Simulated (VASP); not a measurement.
# KVF3 (Pm-3m) in VASP: further runs

Runs on KVF3. Level: r2SCAN. Tasks: single point.

Program: VASP 6.6.1. These are calculated values, not measurements. Logs are shortened: lines on timing, memory, paths and dates and some standing lists are left out, and cuts for length are marked.

**1. The cell of the first run**

The structure is cubic, space group Pm-3m (No. 221). Conventional cell: a = 4.127 Å, b = 4.127 Å, c = 4.127 Å, α = 90.00°, β = 90.00°, γ = 90.00°. Within 3.8 Å of K (site symmetry m-3m) lie 12 F at 2.92 Å and 8 V at 3.57 Å. V (site symmetry m-3m) has 6 F at 2.06 Å within 2.7 Å. F (site symmetry 4/mmm) has 2 V at 2.06 Å within 2.7 Å.

**2. Single point, r2SCAN, collinear spin, ferromagnetic start**

The input, POSCAR:

```
KVF3
1.0
    4.1271142470      0.0000000000      0.0000000000
    0.0000000000      4.1271142470      0.0000000000
    0.0000000000      0.0000000000      4.1271142470
K V F
1 1 3
Direct
    0.0000000000      0.0000000000      0.0000000000
    0.5000000000      0.5000000000      0.5000000000
    0.5000000000      0.5000000000      0.0000000000
    0.0000000000      0.5000000000      0.5000000000
    0.5000000000      0.0000000000      0.5000000000
```

The input, INCAR.step1:

```
  PREC = Accurate
  ENCUT = 520
  ISMEAR = 0
  SIGMA = 0.02
  LREAL = F
  LASPH = T
  NELM = 150
  ISPIN = 2
  MAGMOM = 0 2.48 0 0 0
  LMAXMIX = 4
  NBANDS = 34
  GGA = PE
  ALGO = Normal
  EDIFF = 1E-4
  LWAVE = T
  LCHARG = F
```

The input, INCAR.step2:

```
  PREC = Accurate
  ENCUT = 520
  EDIFF = 1E-7
  ISMEAR = 0
  SIGMA = 0.02
  LREAL = F
  LASPH = T
  NELM = 150
  ALGO = Normal
  ISIF = 2
  LWAVE = F
  LCHARG = F
  ISPIN = 2
  MAGMOM = 0 2.48 0 0 0
  LORBIT = 11
  LMAXMIX = 4
  METAGGA = R2SCAN
  LMIXTAU = T
  NBANDS = 34
  ISTART = 1
```

The input, KPOINTS:

```
Automatic mesh
0
Gamma
  8 8 8
```

Potentials or basis: VASP PAW PBE potentials, release 64 (K_sv, V_sv, F).

Launch:

```console
cat potpaw_PBE.64/K_sv/POTCAR potpaw_PBE.64/V_sv/POTCAR potpaw_PBE.64/F/POTCAR > POTCAR
cp INCAR.step1 INCAR
mpirun -np 1 vasp_std > vasp.out
cp INCAR.step2 INCAR
mpirun -np 1 vasp_std > vasp.out
```

OUTCAR:

```text
PREC = Accurate
   ENCUT = 520
   EDIFF = 1E-7
   ISMEAR = 0
   LREAL = F
   LASPH = T
   NELM = 150
   ISIF = 2
   ISPIN = 2
   LORBIT = 11
   METAGGA = R2SCAN
   ISTART = 1

 ion  position               nearest neighbor table
   1  0.000  0.000  0.000-
   2  0.500  0.500  0.500-   3 2.06   4 2.06   5 2.06   3 2.06   5 2.06   4 2.06
   3  0.500  0.500  0.000-   2 2.06   2 2.06
   4  0.000  0.500  0.500-   2 2.06   2 2.06
   5  0.500  0.000  0.500-   2 2.06   2 2.06

  LATTYP: Found a simple cubic cell.
 ALAT       =     4.1271142470

  Lattice vectors:

 A1 = (   4.1271142470,   0.0000000000,   0.0000000000)
 A2 = (   0.0000000000,   4.1271142470,   0.0000000000)
 A3 = (   0.0000000000,   0.0000000000,   4.1271142470)

Analysis of symmetry for initial positions (statically):
=====================================================================
 Subroutine PRICEL returns:
 Original cell was already a primitive cell.

 Routine SETGRP: Setting up the symmetry group for a
 simple cubic supercell.

 Subroutine GETGRP returns: Found 48 space group operations
 (whereof 48 operations were pure point group operations)
 out of a pool of 48 trial point group operations.

The static configuration has the point symmetry O_h .

Analysis of symmetry for dynamics (positions and initial velocities):
=====================================================================
 Subroutine PRICEL returns:
 Original cell was already a primitive cell.

 Routine SETGRP: Setting up the symmetry group for a
 simple cubic supercell.

 Subroutine GETGRP returns: Found 48 space group operations
 (whereof 48 operations were pure point group operations)
 out of a pool of 48 trial point group operations.

The dynamic configuration has the point symmetry O_h .

Analysis of structural, dynamic, and magnetic symmetry:
=====================================================================
 Subroutine PRICEL returns:
 Original cell was already a primitive cell.

 Routine SETGRP: Setting up the symmetry group for a
 simple cubic supercell.

 Subroutine GETGRP returns: Found 48 space group operations
 (whereof 48 operations were pure point group operations)
 out of a pool of 48 trial point group operations.

The overall configuration has the point symmetry O_h .

 Subroutine INISYM returns: Found 48 space group operations
 (whereof 48 operations are pure point group operations),
 and found     1 'primitive' translations

----------------------------------------------------------------------------------------

                                     Primitive cell

  volume of cell :      70.2974

  direct lattice vectors                    reciprocal lattice vectors
     4.127114247  0.000000000  0.000000000     0.242300053  0.000000000  0.000000000
     0.000000000  4.127114247  0.000000000     0.000000000  0.242300053  0.000000000
     0.000000000  0.000000000  4.127114247     0.000000000  0.000000000  0.242300053

  length of vectors
     4.127114247  4.127114247  4.127114247     0.242300053  0.242300053  0.242300053

  position of ions in fractional coordinates (direct lattice)
     0.000000000  0.000000000  0.000000000
     0.500000000  0.500000000  0.500000000
     0.500000000  0.500000000  0.000000000
     0.000000000  0.500000000  0.500000000
     0.500000000  0.000000000  0.500000000

  ion indices of the primitive-cell ions
   primitive index   ion index
                 1           1
                 2           2
                 3           3
                 4           4
                 5           5

----------------------------------------------------------------------------------------

 KPOINTS: Automatic mesh

Automatic generation of k-mesh.
 Grid dimensions read from file:
 generate k-points for:    8    8    8

 Generating k-lattice:

  Cartesian coordinates                     Fractional coordinates (reciprocal lattice)
     0.030287507  0.000000000  0.000000000     0.125000000  0.000000000  0.000000000
     0.000000000  0.030287507  0.000000000     0.000000000  0.125000000  0.000000000
     0.000000000  0.000000000  0.030287507     0.000000000  0.000000000  0.125000000

  Length of vectors
     0.030287507  0.030287507  0.030287507

  Shift w.r.t. Gamma in fractional coordinates (k-lattice)
     0.000000000  0.000000000  0.000000000

 Subroutine IBZKPT returns following result:
 ===========================================

 Found     35 irreducible k-points:

 Following reciprocal coordinates:
            Coordinates               Weight
  0.000000  0.000000  0.000000      1.000000
  0.125000  0.000000  0.000000      6.000000
  0.250000  0.000000  0.000000      6.000000
  0.375000  0.000000  0.000000      6.000000
  0.500000  0.000000  0.000000      3.000000
  0.125000  0.125000  0.000000     12.000000
[... 16 lines left out ...]
  0.375000  0.375000  0.125000     24.000000
  0.500000  0.375000  0.125000     24.000000
 [... further k-points ...]
   k-points           NKPTS =     35   k-points in BZ     NKDIM =     35   number of bands    NBANDS=     34
   number of dos      NEDOS =    301   number of ions     NIONS =      5
   total plane-waves  NPLWV =  32768
   dimension x,y,z NGX =    32 NGY =   32 NGZ =   32
   dimension x,y,z NGXF=    64 NGYF=   64 NGZF=   64
   ions per type =               1   1   3
   NGX,Y,Z   is equivalent  to a cutoff of  12.89, 12.89, 12.89 a.u.
   NGXF,Y,Z  is equivalent  to a cutoff of  25.78, 25.78, 25.78 a.u.
 SYSTEM =  unknown system
   PREC   = accura    normal or accurate (medium, high low for compatibility)
   ISTART =      1    job   : 0-new  1-cont  2-samecut
   ICHARG =      0    charge: 1-file 2-atom 10-const
   ISPIN  =      2    spin polarized calculation?
   LNONCOLLINEAR =      F non collinear calculations
   LSORBIT =      F    spin-orbit coupling
   LASPH  =      T    aspherical Exc in radial PAW
   ENCUT  =  520.0 eV  38.22 Ry    6.18 a.u.   7.67  7.67  7.67*2*pi/ulx,y,z
   NELM   =    150;   NELMIN=  2; NELMDL=  0     # of ELM steps
   EDIFF  = 0.1E-06   stopping-criterion for ELM
   LREAL  =      F    real-space projection
   EDIFFG = 0.1E-05   stopping-criterion for IOM
   NSW    =      0    number of steps for IOM
   IBRION =     -1    ionic relax: 0-MD 1-quasi-New 2-CG
   NFREE  =      0    steps in history (QN), initial steepest desc. (CG)
   ISIF   =      2    stress and relaxation
   ISYM   =      2    0-nonsym 1-usesym 2-fastsym
   POTIM  = 0.5000    time-step for ionic-motion
   TEBEG  =    0.0;   TEEND  =   0.0 temperature during run
   PSTRESS=    0.0 pullay stress
   NELECT =      43.0000    total number of electrons
   NUPDOWN=      -1.0000    fix difference up-down
   EMIN   =  10.00;   EMAX   =-10.00  energy-range for DOS
   EFERMI =   0.00;   METHOD = LEGACY
   ISMEAR =     0;   SIGMA  =   0.02  broadening in eV -4-tet -1-fermi 0-gaus
   EFERMI_NEDOS =   21; number of points for ismear=-14 and -15
   IALGO  =     38    algorithm
   IMIX   =      4    mixing-type and parameters
     AMIX     =   0.40;   BMIX     =  1.00
     AMIX_MAG =   1.60;   BMIX_MAG =  1.00
  volume/ion in A,a.u.               =      14.06        94.88
  Fermi-wavevector in a.u.,A,eV,Ry     =   1.389690  2.626133 26.276079  1.931237
  Thomas-Fermi vector in A             =   2.513696
   LORBIT       =     11    0 simple, 1 ext, 2 COOP (PROOUT), +10 PAW based schemes
   METAGGA = R2SCAN    functional components
   LHFCALC =     F    Hartree Fock is set to
   AEXX    =    0.0000 exact exchange contribution
   IVDW    =     0    specifies the selected vdW correction
   LEPSILON=     F    determine dielectric tensor
   LRPA    =     F    only Hartree local field effects (RPA)
 spin polarized calculation
 Gauss-broadening in eV      SIGMA  =   0.02
  energy-cutoff  :      520.00
  volume of cell :       70.30
 maximum number of plane-waves:      1924
 NGX is ok and might be reduce to    32
   NGX = 15   NGY = 15   NGZ = 15

 number of electron      43.0000021 magnetization       2.9999996

 Free energy of the ion-electron system (eV)
  ---------------------------------------------------
  ext. energy  EPLUGINS =         0.00000000
  ---------------------------------------------------
  free energy    TOTEN  =       -44.84812706 eV

  energy without entropy =      -44.84812706  energy(sigma->0) =      -44.84812706

 E-fermi :   4.4965     XC(G=0): -10.2643

 val. band max:        4.2735527558   @ k =   0.5000   0.5000   0.5000
 cond. band min:       5.8496912490   @ k =   0.0000   0.0000   0.0000
 fundamental gap:      1.5761384933
 Fermi energy:         4.4965122995

 spin component 1

 k-point     1 :       0.0000    0.0000    0.0000
  band No.  band energies     occupation
      1     -62.9930      1.00000
      2     -35.9131      1.00000
      3     -35.9129      1.00000
      4     -35.9127      1.00000
      5     -28.6160      1.00000
      6     -22.8949      1.00000
[... 853 lines left out ...]
     32      12.9227      0.00000
     33      13.6825      0.00000

 [... further k-points ...]

 spin component 2

 k-point     1 :       0.0000    0.0000    0.0000
  band No.  band energies     occupation
      1     -59.8486      1.00000
      2     -32.7083      1.00000
      3     -32.7082      1.00000
      4     -32.7082      1.00000
      5     -28.6144      1.00000
      6     -22.8180      1.00000
[... 853 lines left out ...]
     32      13.0231      0.00000
     33      14.0302      0.00000

 [... further k-points ...]

 [bands above 33 left out]

------------------------ aborting loop because EDIFF is reached ----------------------------------------

  FORCE on cell =-STRESS in cart. coord.  units (eV):
  Direction    XX          YY          ZZ          XY          YZ          ZX
  --------------------------------------------------------------------------------------
  -------------------------------------------------------------------------------------
  Total        0.1038675      0.1038675      0.1038675      0.0000000     -0.0000000     -0.0000000
  in kB        2.3672855      2.3672855      2.3672855      0.0000000     -0.0000000     -0.0000000
  external PRESSURE =       2.3672855 kB  Pullay stress =       0.0000000 kB

 VOLUME and BASIS-vectors are now :
 -----------------------------------------------------------------------------
  energy-cutoff  :      520.00
  volume of cell :       70.30
      direct lattice vectors                 reciprocal lattice vectors
     4.127114247  0.000000000  0.000000000     0.242300053  0.000000000  0.000000000
     0.000000000  4.127114247  0.000000000     0.000000000  0.242300053  0.000000000
     0.000000000  0.000000000  4.127114247     0.000000000  0.000000000  0.242300053

 POSITION                                       TOTAL-FORCE (eV/Angst)
 -----------------------------------------------------------------------------------
      0.00000      0.00000      0.00000         0.000000      0.000000      0.000000
      2.06356      2.06356      2.06356         0.000000      0.000000      0.000000
      2.06356      2.06356      0.00000         0.000000      0.000000      0.000000
      0.00000      2.06356      2.06356         0.000000      0.000000      0.000000
      2.06356      0.00000      2.06356         0.000000      0.000000      0.000000
 -----------------------------------------------------------------------------------
    total drift:                                0.000000     -0.000000     -0.000000

  FREE ENERGIE OF THE ION-ELECTRON SYSTEM (eV)
  ---------------------------------------------------
  free  energy   TOTEN  =       -44.8481270597 eV

  energy  without entropy=      -44.8481270597  energy(sigma->0) =      -44.84812706

 total charge

# of ion       s       p       d       tot
------------------------------------------
    1        1.955   5.678   0.020   7.652
    2        2.124   6.116   3.135  11.375
    3        1.734   4.411   0.000   6.145
    4        1.734   4.411   0.000   6.145
    5        1.734   4.411   0.000   6.145
--------------------------------------------------
tot          9.279  25.026   3.156  37.461

 magnetization (x)

# of ion       s       p       d       tot
------------------------------------------
    1       -0.000  -0.000   0.002   0.002
    2        0.013   0.012   2.670   2.695
    3        0.000   0.025   0.000   0.025
    4        0.000   0.025   0.000   0.025
    5        0.000   0.025   0.000   0.025
--------------------------------------------------
tot          0.014   0.086   2.672   2.772
```

Run time: 8.2 min. Hardware: 1 thread of Intel Xeon Platinum 8375C at 2.90GHz (Ice Lake), shared host; peak memory 0.3 GiB.

Results:

| Item | Value |
| --- | --- |
| Free energy | -44.8481 eV |
| Pressure | 0.2 GPa |
| Band gap on the k mesh | 1.58 eV (least direct gap 2.38 eV) |
| Net moment | 3.00 μB per cell |
| Site moments | K +0.00; V +2.69; F +0.03 μB |
| Valence electrons inside the program's atomic spheres | K 7.65; V 11.38; F 6.14 |

Levels at points of the mesh, in eV from the valence-band top:
Spin up:
```csv
k point,band 19,band 20,band 21,band 22,band 23,band 24,band 25,band 26,band 27,band 28
"(0.00, 0.00, 0.00)",-6.55,-6.55,-1.15,-1.15,-1.14,1.58,2.02,2.02,4.65,4.65
"(0.50, 0.00, 0.00)",-6.70,-6.70,-1.09,-0.47,-0.47,2.07,2.75,4.21,5.37,5.48
"(0.50, 0.50, 0.00)",-7.04,-6.27,-0.46,-0.46,-0.01,2.36,4.13,5.53,5.96,6.77
"(0.50, 0.50, 0.50)",-6.26,-6.26,0.00,0.00,0.00,4.13,4.13,5.01,5.01,5.01
```
Spin down:
```tsv
k point	band 16	band 17	band 18	band 19	band 20	band 21	band 22	band 23	band 24	band 25
(0.00, 0.00, 0.00)	-6.69	-6.69	-6.49	-6.49	-6.49	2.01	2.87	2.87	2.87	3.23
(0.50, 0.00, 0.00)	-6.99	-6.99	-6.87	-6.63	-6.63	3.06	3.34	3.67	3.67	3.91
(0.50, 0.50, 0.00)	-7.11	-7.11	-6.91	-6.91	-6.15	3.60	3.61	3.61	4.11	5.30
(0.50, 0.50, 0.50)	-7.79	-7.79	-6.14	-6.14	-6.14	4.23	4.23	4.23	5.29	5.29
```

Caveat: the PAW data sets were made with another functional, which shifts forces and pressure a little. A k mesh can miss the band edges.

(Continued in part 2 of 2.)
